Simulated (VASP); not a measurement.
# Gap, carriers and strain in CSO (Cm), part 2 of 11

Wanted: where the band edges of CSO lie, how heavy the carriers are and how strain moves the gap. The start is a computed cell from the Materials Project.

VASP 6.6.1, plane waves and PAW; the level of theory is named at each step.

So far: The starting structure; Relaxation of the atoms.

## 3. Bands on a dense mesh

Level of this step: PBEsol; plane waves and PAW (C, S, O) (VASP).

A dense even mesh and a path are solved together, since either alone can miss a band edge.

INCAR reads:

```
SYSTEM = CSO
PREC = Accurate
ENCUT = 520
EDIFF = 1E-06
NELM = 100
ISMEAR = 0
SIGMA = 0.02
LREAL = .FALSE.
ALGO = Normal
GGA = PS
NBANDS = 21
LORBIT = 11
LWAVE = .FALSE.
LCHARG = .FALSE.
KPAR = 4
ISIF = 2
```

POSCAR reads:

```
CSO
1.0
    2.6007160000     -3.6278610000      0.0000000000
    2.6007160000      3.6278610000      0.0000000000
   -0.9309900000      0.0000000000      4.1416230000
C S O
1 1 1
Direct
    0.5803402995      0.5803402995      0.2484106748
    0.3135718326      0.3135718326      0.9962053842
    0.7818988679      0.7818988679      0.4386629410
```

KPOINTS reads:

```
Automatic mesh
0
Gamma
10 10 10
0 0 0
```

KPOINTS_OPT reads:

```
Line mode
24
Line-mode
Reciprocal
  0.00000000   0.00000000   0.00000000 GAMMA
  0.37847676   0.37847676  -0.54599140 Y

  0.37847676   0.37847676  -0.54599140 Y
  0.43642187   0.43642187  -0.47724065 F

  0.43642187   0.43642187  -0.47724065 F
  0.32053166   0.32053166   0.38525784 H

  0.32053166   0.32053166   0.38525784 H
  0.00000000   0.00000000   0.50000000 Z

  0.00000000   0.00000000   0.50000000 Z
  0.50000000  -0.50000000   0.50000000 I

  0.50000000  -0.50000000   0.50000000 I
  0.56357813  -0.43642187   0.47724065 F1

  0.67946834  -0.32053166  -0.38525784 H1
  0.62152324  -0.37847676  -0.45400860 Y1

  0.62152324  -0.37847676  -0.45400860 Y1
  0.50000000  -0.50000000   0.00000000 X

  0.50000000  -0.50000000   0.00000000 X
  0.00000000   0.00000000   0.00000000 GAMMA

  0.00000000   0.00000000   0.00000000 GAMMA
  0.50000000   0.00000000  -0.50000000 N

  0.50000000   0.00000000   0.00000000 M
  0.00000000   0.00000000   0.00000000 GAMMA
```

PAW data sets: C, S and O (PBE family, release 64).

Started as:

```console
$ mpirun -np 4 vasp_std
```

The log of the run:

```text
[banner, memory and clock lines left out]
running    4 mpi-ranks, on    1 nodes
 distrk:  each k-point on    1 cores,    4 groups
 distr:  one band on    1 cores,    1 groups

 POSCAR found type information on POSCAR C S O
 POSCAR found :  3 types and       3 ions
 [... a notice as in an earlier step ...]

 LDA part: xc-table for (Slater+PW92), standard interpolation
 POSCAR, INCAR and KPOINTS ok, starting setup
 FFT: planning ... GRIDC
 FFT: planning ... GRID_SOFT
 FFT: planning ... GRID
 WAVECAR not read
 entering main loop
       N       E                     dE             d eps       ncg     rms          rms(c)
DAV:   1     0.724989716700E+02    0.72499E+02   -0.66169E+03 11844   0.631E+02
DAV:   2    -0.161421577191E+02   -0.88641E+02   -0.83340E+02 15475   0.154E+02
DAV:   3    -0.217311642278E+02   -0.55890E+01   -0.55318E+01 14667   0.386E+01
DAV:   4    -0.217825125369E+02   -0.51348E-01   -0.51329E-01 14912   0.438E+00
DAV:   5    -0.217831787110E+02   -0.66617E-03   -0.66616E-03 15076   0.487E-01    0.162E+01
DAV:   6    -0.207507440494E+02    0.10324E+01   -0.16751E+00 13785   0.111E+01    0.824E+00
DAV:   7    -0.205981038241E+02    0.15264E+00   -0.23537E-01 14052   0.468E+00    0.517E+00
DAV:   8    -0.205735721314E+02    0.24532E-01   -0.14572E-01 14505   0.193E+00    0.933E-01
DAV:   9    -0.205710813353E+02    0.24908E-02   -0.69570E-03 14608   0.633E-01    0.432E-01
DAV:  10    -0.205711687605E+02   -0.87425E-04   -0.31686E-03 14372   0.293E-01    0.143E-01
DAV:  11    -0.205711347279E+02    0.34033E-04   -0.17329E-04 13874   0.782E-02    0.317E-02
DAV:  12    -0.205711962969E+02   -0.61569E-04   -0.34841E-05 13723   0.339E-02    0.117E-02
DAV:  13    -0.205712050411E+02   -0.87443E-05   -0.73260E-06 14944   0.141E-02    0.720E-03
DAV:  14    -0.205712055836E+02   -0.54246E-06   -0.33315E-07 11843   0.396E-03
   1 F= -.20571206E+02 E0= -.20571206E+02  d E =-.103618E-48
 Start KPOINTS_OPT (optional k-point list driver)
k-point batch [1-264\264]
       N       E                     dE             ncg
DAV:   1    -0.162343105593E+05   -0.12502E+06    11088
DAV:   2    -0.381120978601E+05   -0.21878E+05    14583
DAV:   3    -0.395246127092E+05   -0.14125E+04    13777
DAV:   4    -0.395373844518E+05   -0.12772E+02    13697
DAV:   5    -0.395375545806E+05   -0.17013E+00    14046
DAV:   6    -0.395375579263E+05   -0.33456E-02    14239
DAV:   7    -0.395375580056E+05   -0.79361E-04    14007
DAV:   8    -0.395375580074E+05   -0.17435E-05     8989
DAV:   9    -0.395375580077E+05   -0.27420E-06     9154
```

Wall time 50 s (4 MPI ranks of Intel Xeon 6975P-C (Granite Rapids), shared host); peak memory 2.8 GiB; 3.3 min of CPU time.

From OUTCAR (step 3):

```text
The static configuration has the point symmetry C_1h.

 Found    282 irreducible k-points:

   k-points           NKPTS =    282   k-points in BZ     NKDIM =    282   number of bands    NBANDS=     21

   NELECT =      16.0000    total number of electrons

 E-fermi :  -2.6073

 k-point     1 :       0.0000    0.0000    0.0000
  band No.  band energies     occupation
    ...
      4      -6.9971      2.00000
      5      -6.9263      2.00000
      6      -6.7419      2.00000
      7      -2.9751      2.00000
      8      -2.8605      2.00000
      9       2.1549      0.00000
     10       2.2040      0.00000
     11       2.8025      0.00000
     12       5.7132      0.00000
     13       8.4509      0.00000
    ...

 k-point     2 :       0.1000    0.0000    0.0000
  band No.  band energies     occupation
    ...
      4      -7.0134      2.00000
      5      -6.9392      2.00000
      6      -6.7872      2.00000
      7      -2.9681      2.00000
      8      -2.8868      2.00000
      9       2.1638      0.00000
     10       2.2330      0.00000
     11       2.9767      0.00000
     12       5.7252      0.00000
     13       8.3374      0.00000
    ...

  Total        0.0219601     -0.1104431     -0.0617137      0.0000000      0.0000000     -0.0256825
  in kB        0.4501943     -2.2641487     -1.2651677      0.0000000      0.0000000     -0.5265072
  external PRESSURE =      -1.0263740 kB  Pullay stress =       0.0000000 kB

 POSITION                                       TOTAL-FORCE (eV/Angst)
 -----------------------------------------------------------------------------------
      2.78733      0.00000      1.02882        -0.000828      0.000000      0.000585
      0.70357      0.00000      4.12591         0.003788      0.000000      0.001462
      3.65860      0.00000      1.81678        -0.002959      0.000000     -0.002047
 -----------------------------------------------------------------------------------
    total drift:                               -0.000481     -0.000000     -0.000548

  FREE ENERGIE OF THE ION-ELECTRON SYSTEM (eV)
  ---------------------------------------------------
  free  energy   TOTEN  =       -20.5712055836 eV

  energy  without entropy=      -20.5712055836  energy(sigma->0) =      -20.57120558

[... 6 parts as in an earlier step ...]

[... 7 further parts left out ...]
```

Numbers from this step:

```yaml
scf_cycles: 14
bands: 21
irreducible_k_points: 282
fermi_energy: -2.607 eV
pressure: -0.1026 GPa
least_gap_on_mesh_and_path: 4.902 eV
least_direct_gap_on_mesh_and_path: 4.980 eV
conduction_bottom_at_k: 0.08228, 0.08228, -0.1187
least_direct_gap_at_k: 0.06582, 0.06582, -0.09496
```

The electronic bands at the labelled points (eV, zero at the valence-band top; v1 is the highest filled band, c1 the lowest empty one):

```
          point     v4     v3     v2     v1    c1    c2    c3    c4
              Γ  -4.12  -3.93  -0.17  -0.05  4.96  5.01  5.61  8.52
0.52 of the way  -4.25  -4.04  -0.19  -0.09  5.07  5.17  7.14  8.45
              Y  -4.40  -4.18  -0.32  -0.28  5.33  5.48  7.41  9.18
0.52 of the way  -4.41  -4.30  -0.39  -0.37  5.47  5.62  7.61  9.17
              F  -4.41  -4.36  -0.44  -0.43  5.58  5.72  7.77  9.16
0.48 of the way  -4.39  -4.15  -0.30  -0.15  5.14  5.48  7.70  9.11
              H  -4.39  -4.04  -0.19  -0.12  5.13  5.25  7.20  9.22
0.48 of the way  -4.24  -4.24  -0.17  -0.06  5.13  5.38  7.61  8.68
              Z  -4.23  -4.17  -0.48   0.00  5.23  5.66  7.94  8.53
0.48 of the way  -4.29  -4.28  -0.48  -0.21  5.41  5.75  8.11  8.65
              I  -4.42  -4.35  -0.50  -0.45  5.62  5.79  7.84  9.12
0.48 of the way  -4.42  -4.35  -0.49  -0.44  5.61  5.77  7.82  9.13
             F1  -4.41  -4.36  -0.44  -0.43  5.58  5.72  7.77  9.16
     jump to H1  -4.39  -4.04  -0.19  -0.12  5.13  5.25  7.20  9.22
0.48 of the way  -4.40  -4.07  -0.25  -0.19  5.21  5.34  7.26  9.19
             Y1  -4.40  -4.18  -0.32  -0.28  5.33  5.48  7.41  9.18
0.48 of the way  -4.31  -4.02  -0.26  -0.24  5.18  5.25  7.30  9.49
              X  -4.16  -3.97  -0.20  -0.17  4.94  5.23  7.10  9.15
0.48 of the way  -4.14  -3.94  -0.18  -0.15  4.97  5.05  6.72  8.48
              Γ  -4.12  -3.93  -0.17  -0.05  4.96  5.01  5.61  8.52
0.48 of the way  -4.22  -3.95  -0.18  -0.09  4.99  5.07  6.78  8.37
              N  -4.27  -4.04  -0.15  -0.05  5.02  5.29  7.18  8.63
      jump to M  -4.28  -4.15  -0.39   0.00  5.14  5.48  7.96  8.64
0.48 of the way  -4.20  -4.11  -0.25  -0.07  5.05  5.23  6.59  8.58
              Γ  -4.12  -3.93  -0.17  -0.05  4.96  5.01  5.61  8.52
```

Of the projections kept (C, S, O), the largest for each band there; the rest of the weight can lie on other orbitals:

| point | v4 | v3 | v2 | v1 | c1 | c2 | c3 | c4 |
| --- | --- | --- | --- | --- | --- | --- | --- | --- |
| Γ | O 0.64 | S 0.47 | S 0.72 | S 0.70 | C 0.42 | C 0.46 | S 0.66 | C 0.47 |
| Y | O 0.61 | S 0.49 | S 0.66 | S 0.64 | C 0.51 | C 0.54 | S 0.48 | S 0.40 |
| F | O 0.61 | O 0.39 | S 0.66 | S 0.66 | C 0.48 | C 0.48 | S 0.48 | C 0.58 |
| H | O 0.61 | S 0.47 | S 0.66 | S 0.63 | C 0.55 | C 0.58 | S 0.49 | S 0.54 |
| Z | O 0.45 | O 0.64 | S 0.67 | S 0.70 | C 0.47 | C 0.47 | S 0.61 | C 0.46 |
| I | O 0.61 | O 0.45 | S 0.66 | S 0.66 | C 0.48 | C 0.47 | S 0.48 | C 0.65 |

At this level the gap is 4.90 eV.

The path shows an indirect gap of 4.90 eV (valence top at M, conduction bottom between Γ and Y). The least direct gap is 4.98 eV.

## 4. Effective masses

Masses follow from the curvature at each edge; two step lengths test the parabola and the numerical noise.

INCAR reads:

```
SYSTEM = CSO
PREC = Accurate
ENCUT = 520
EDIFF = 1E-08
NELM = 100
ISMEAR = 0
SIGMA = 0.02
LREAL = .FALSE.
ALGO = Normal
GGA = PS
NBANDS = 14
LORBIT = 11
LWAVE = .FALSE.
LCHARG = .FALSE.
KPAR = 4
```

POSCAR is that of step 3.

KPOINTS reads:

```
Automatic mesh
0
Gamma
8 8 8
0 0 0
```

KPOINTS_OPT reads:

```
points round the band edges
26
Reciprocal
  0.5000000000   0.0000000000   0.0000000000 1
  0.0822775600   0.0822775600  -0.1186937800 1
  0.4966886655  -0.0033113345   0.0011853733 1
  0.5033113345   0.0033113345  -0.0011853733 1
  0.5046191361  -0.0046191361   0.0000000000 1
  0.4953808639   0.0046191361  -0.0000000000 1
  0.5000000000   0.0000000000  -0.0052732782 1
  0.5000000000   0.0000000000   0.0052732782 1
  0.4875824958  -0.0124175042   0.0044451498 1
  0.5124175042   0.0124175042  -0.0044451498 1
  0.5173217603  -0.0173217603   0.0000000000 1
  0.4826782397   0.0173217603  -0.0000000000 1
  0.5000000000   0.0000000000  -0.0197747932 1
  0.5000000000   0.0000000000   0.0197747932 1
  0.0789662255   0.0789662255  -0.1175084067 1
  0.0855888945   0.0855888945  -0.1198791533 1
  0.0868966961   0.0776584239  -0.1186937800 1
  0.0776584239   0.0868966961  -0.1186937800 1
  0.0822775600   0.0822775600  -0.1239670582 1
  0.0822775600   0.0822775600  -0.1134205018 1
  0.0698600558   0.0698600558  -0.1142486302 1
  0.0946950642   0.0946950642  -0.1231389298 1
  0.0995993203   0.0649557997  -0.1186937800 1
  0.0649557997   0.0995993203  -0.1186937800 1
  0.0822775600   0.0822775600  -0.1384685732 1
  0.0822775600   0.0822775600  -0.0989189868 1
```

Started as:

```console
$ mpirun -np 4 vasp_std
```

The log of the run:

```text
[... set-up lines as in an earlier step ...]
 entering main loop
       N       E                     dE             d eps       ncg     rms          rms(c)
DAV:   1     0.863175416301E+02    0.86318E+02   -0.70731E+03  4200   0.949E+02
DAV:   2    -0.142839916563E+02   -0.10060E+03   -0.94498E+02  5958   0.204E+02
DAV:   3    -0.216980370182E+02   -0.74140E+01   -0.73654E+01  5094   0.614E+01
DAV:   4    -0.217816749858E+02   -0.83638E-01   -0.83609E-01  5064   0.781E+00
DAV:   5    -0.217831484587E+02   -0.14735E-02   -0.14734E-02  5214   0.986E-01    0.162E+01
DAV:   6    -0.207471173870E+02    0.10360E+01   -0.24552E+00  4464   0.167E+01    0.812E+00
DAV:   7    -0.205967246964E+02    0.15039E+00   -0.33373E-01  5076   0.701E+00    0.526E+00
DAV:   8    -0.205758573980E+02    0.20867E-01   -0.20309E-01  4896   0.294E+00    0.833E-01
DAV:   9    -0.205710116602E+02    0.48457E-02   -0.11515E-02  5292   0.111E+00    0.449E-01
DAV:  10    -0.205711686659E+02   -0.15701E-03   -0.50431E-03  4980   0.472E-01    0.154E-01
DAV:  11    -0.205711329567E+02    0.35709E-04   -0.19894E-04  5028   0.128E-01    0.322E-02
DAV:  12    -0.205711935878E+02   -0.60631E-04   -0.40462E-05  4812   0.524E-02    0.102E-02
DAV:  13    -0.205712045177E+02   -0.10930E-04   -0.96607E-06  5166   0.219E-02    0.406E-03
DAV:  14    -0.205712048393E+02   -0.32152E-06   -0.25104E-07  5172   0.496E-03    0.209E-03
DAV:  15    -0.205712049566E+02   -0.11731E-06   -0.21281E-07  5040   0.393E-03    0.117E-03
DAV:  16    -0.205712049653E+02   -0.87178E-08   -0.11728E-08  4004   0.982E-04
   1 F= -.20571205E+02 E0= -.20571205E+02  d E =-.702625E-21
 Start KPOINTS_OPT (optional k-point list driver)
k-point batch [1-26\26]
       N       E                     dE             ncg
DAV:   1     0.183360303218E+04   -0.68099E+04      728
DAV:   2    -0.766750752936E+03   -0.26004E+04     1026
DAV:   3    -0.963288123903E+03   -0.19654E+03      872
DAV:   4    -0.965540873120E+03   -0.22527E+01      848
DAV:   5    -0.965578200510E+03   -0.37327E-01      920
DAV:   6    -0.965579137619E+03   -0.93711E-03      854
DAV:   7    -0.965579165606E+03   -0.27986E-04      926
DAV:   8    -0.965579166518E+03   -0.91212E-06      866
DAV:   9    -0.965579166548E+03   -0.30512E-07      834
DAV:  10    -0.965579166549E+03   -0.66484E-09      508
```

Wall time 16 s (4 MPI ranks); peak memory 1.5 GiB.

Parts of OUTCAR (step 4):

```text
The static configuration has the point symmetry C_1h.

 Found    150 irreducible k-points:

   NELECT =      16.0000    total number of electrons

 E-fermi :  -2.6848

 k-point     1 :       0.0000    0.0000    0.0000
  band No.  band energies     occupation
    ...
      4      -6.9970      2.00000
      5      -6.9262      2.00000
      6      -6.7418      2.00000
      7      -2.9751      2.00000
      8      -2.8604      2.00000
      9       2.1550      0.00000
     10       2.2041      0.00000
     11       2.8029      0.00000
     12       5.7133      0.00000
     13       8.4509      0.00000
    ...

 k-point     2 :       0.1250    0.0000    0.0000
  band No.  band energies     occupation
    ...
      4      -7.0237      2.00000
      5      -6.9462      2.00000
      6      -6.8098      2.00000
      7      -2.9678      2.00000
      8      -2.8969      2.00000
      9       2.1705      0.00000
     10       2.2514      0.00000
     11       3.0678      0.00000
     12       5.7315      0.00000
     13       8.2684      0.00000
    ...

  Total        0.0210856     -0.1127772     -0.0628786      0.0000000      0.0000000     -0.0245769
  in kB        0.4322671     -2.3120005     -1.2890487      0.0000000      0.0000000     -0.5038417
  external PRESSURE =      -1.0562607 kB  Pullay stress =       0.0000000 kB

 POSITION                                       TOTAL-FORCE (eV/Angst)
 -----------------------------------------------------------------------------------
      2.78733      0.00000      1.02882        -0.000956      0.000000      0.000455
      0.70357      0.00000      4.12591         0.003463      0.000000      0.001153
      3.65860      0.00000      1.81678        -0.002507      0.000000     -0.001608
 -----------------------------------------------------------------------------------
    total drift:                               -0.000185     -0.000000     -0.000217

  FREE ENERGIE OF THE ION-ELECTRON SYSTEM (eV)
  ---------------------------------------------------
  free  energy   TOTEN  =       -20.5712049653 eV

  energy  without entropy=      -20.5712049653  energy(sigma->0) =      -20.57120497

[... 9 parts as in an earlier step ...]

[... 5 further parts left out ...]
```

Numbers from this step:

```yaml
scf_cycles: 16
bands: 14
irreducible_k_points: 150
fermi_energy: -2.685 eV
pressure: -0.1056 GPa
```

Central differences; holes have negative curvature. Effective masses along the Cartesian axes:

```csv
edge,band from the gap,direction,step (Å⁻¹),mass (electron masses)
VBM,-1,x,0.008,-4.106
VBM,-1,y,0.008,-5.396
VBM,-1,z,0.008,-31.26
VBM,-1,x,0.03,-4.168
VBM,-1,y,0.03,-5.509
VBM,-1,z,0.03,-27.4
CBM,1,x,0.008,1.776
CBM,1,y,0.008,11.54
CBM,1,z,0.008,1.091
CBM,1,x,0.03,1.743
CBM,1,y,0.03,10.39
CBM,1,z,0.03,1.13
```

The run ends at a pressure of -0.11 GPa, with forces up to 0.0036 eV/Å.

(Continued in part 3 of 11.)

[Lines on the potential files, build, host, timing and source positions are cut from VASP's logs without a mark.]

[Logs are printed without paths, hosts, clocks, repeated set-up lines and the standing remarks that a program may print on its own settings, such as how far it seeks lower states.]

[Hosts, paths, dates, database ids (printed as entryN), source tags and the programs' standing remarks are cut or masked in the printed files.]

[In band tables of VASP the shares of atoms and orbitals are scaled to a sum of 1 inside the atoms' spheres.]

[Gaps and slopes under strain along one axis are those of the sampled path and mesh points; where strain splits equal valleys, another of them can be the edge.]
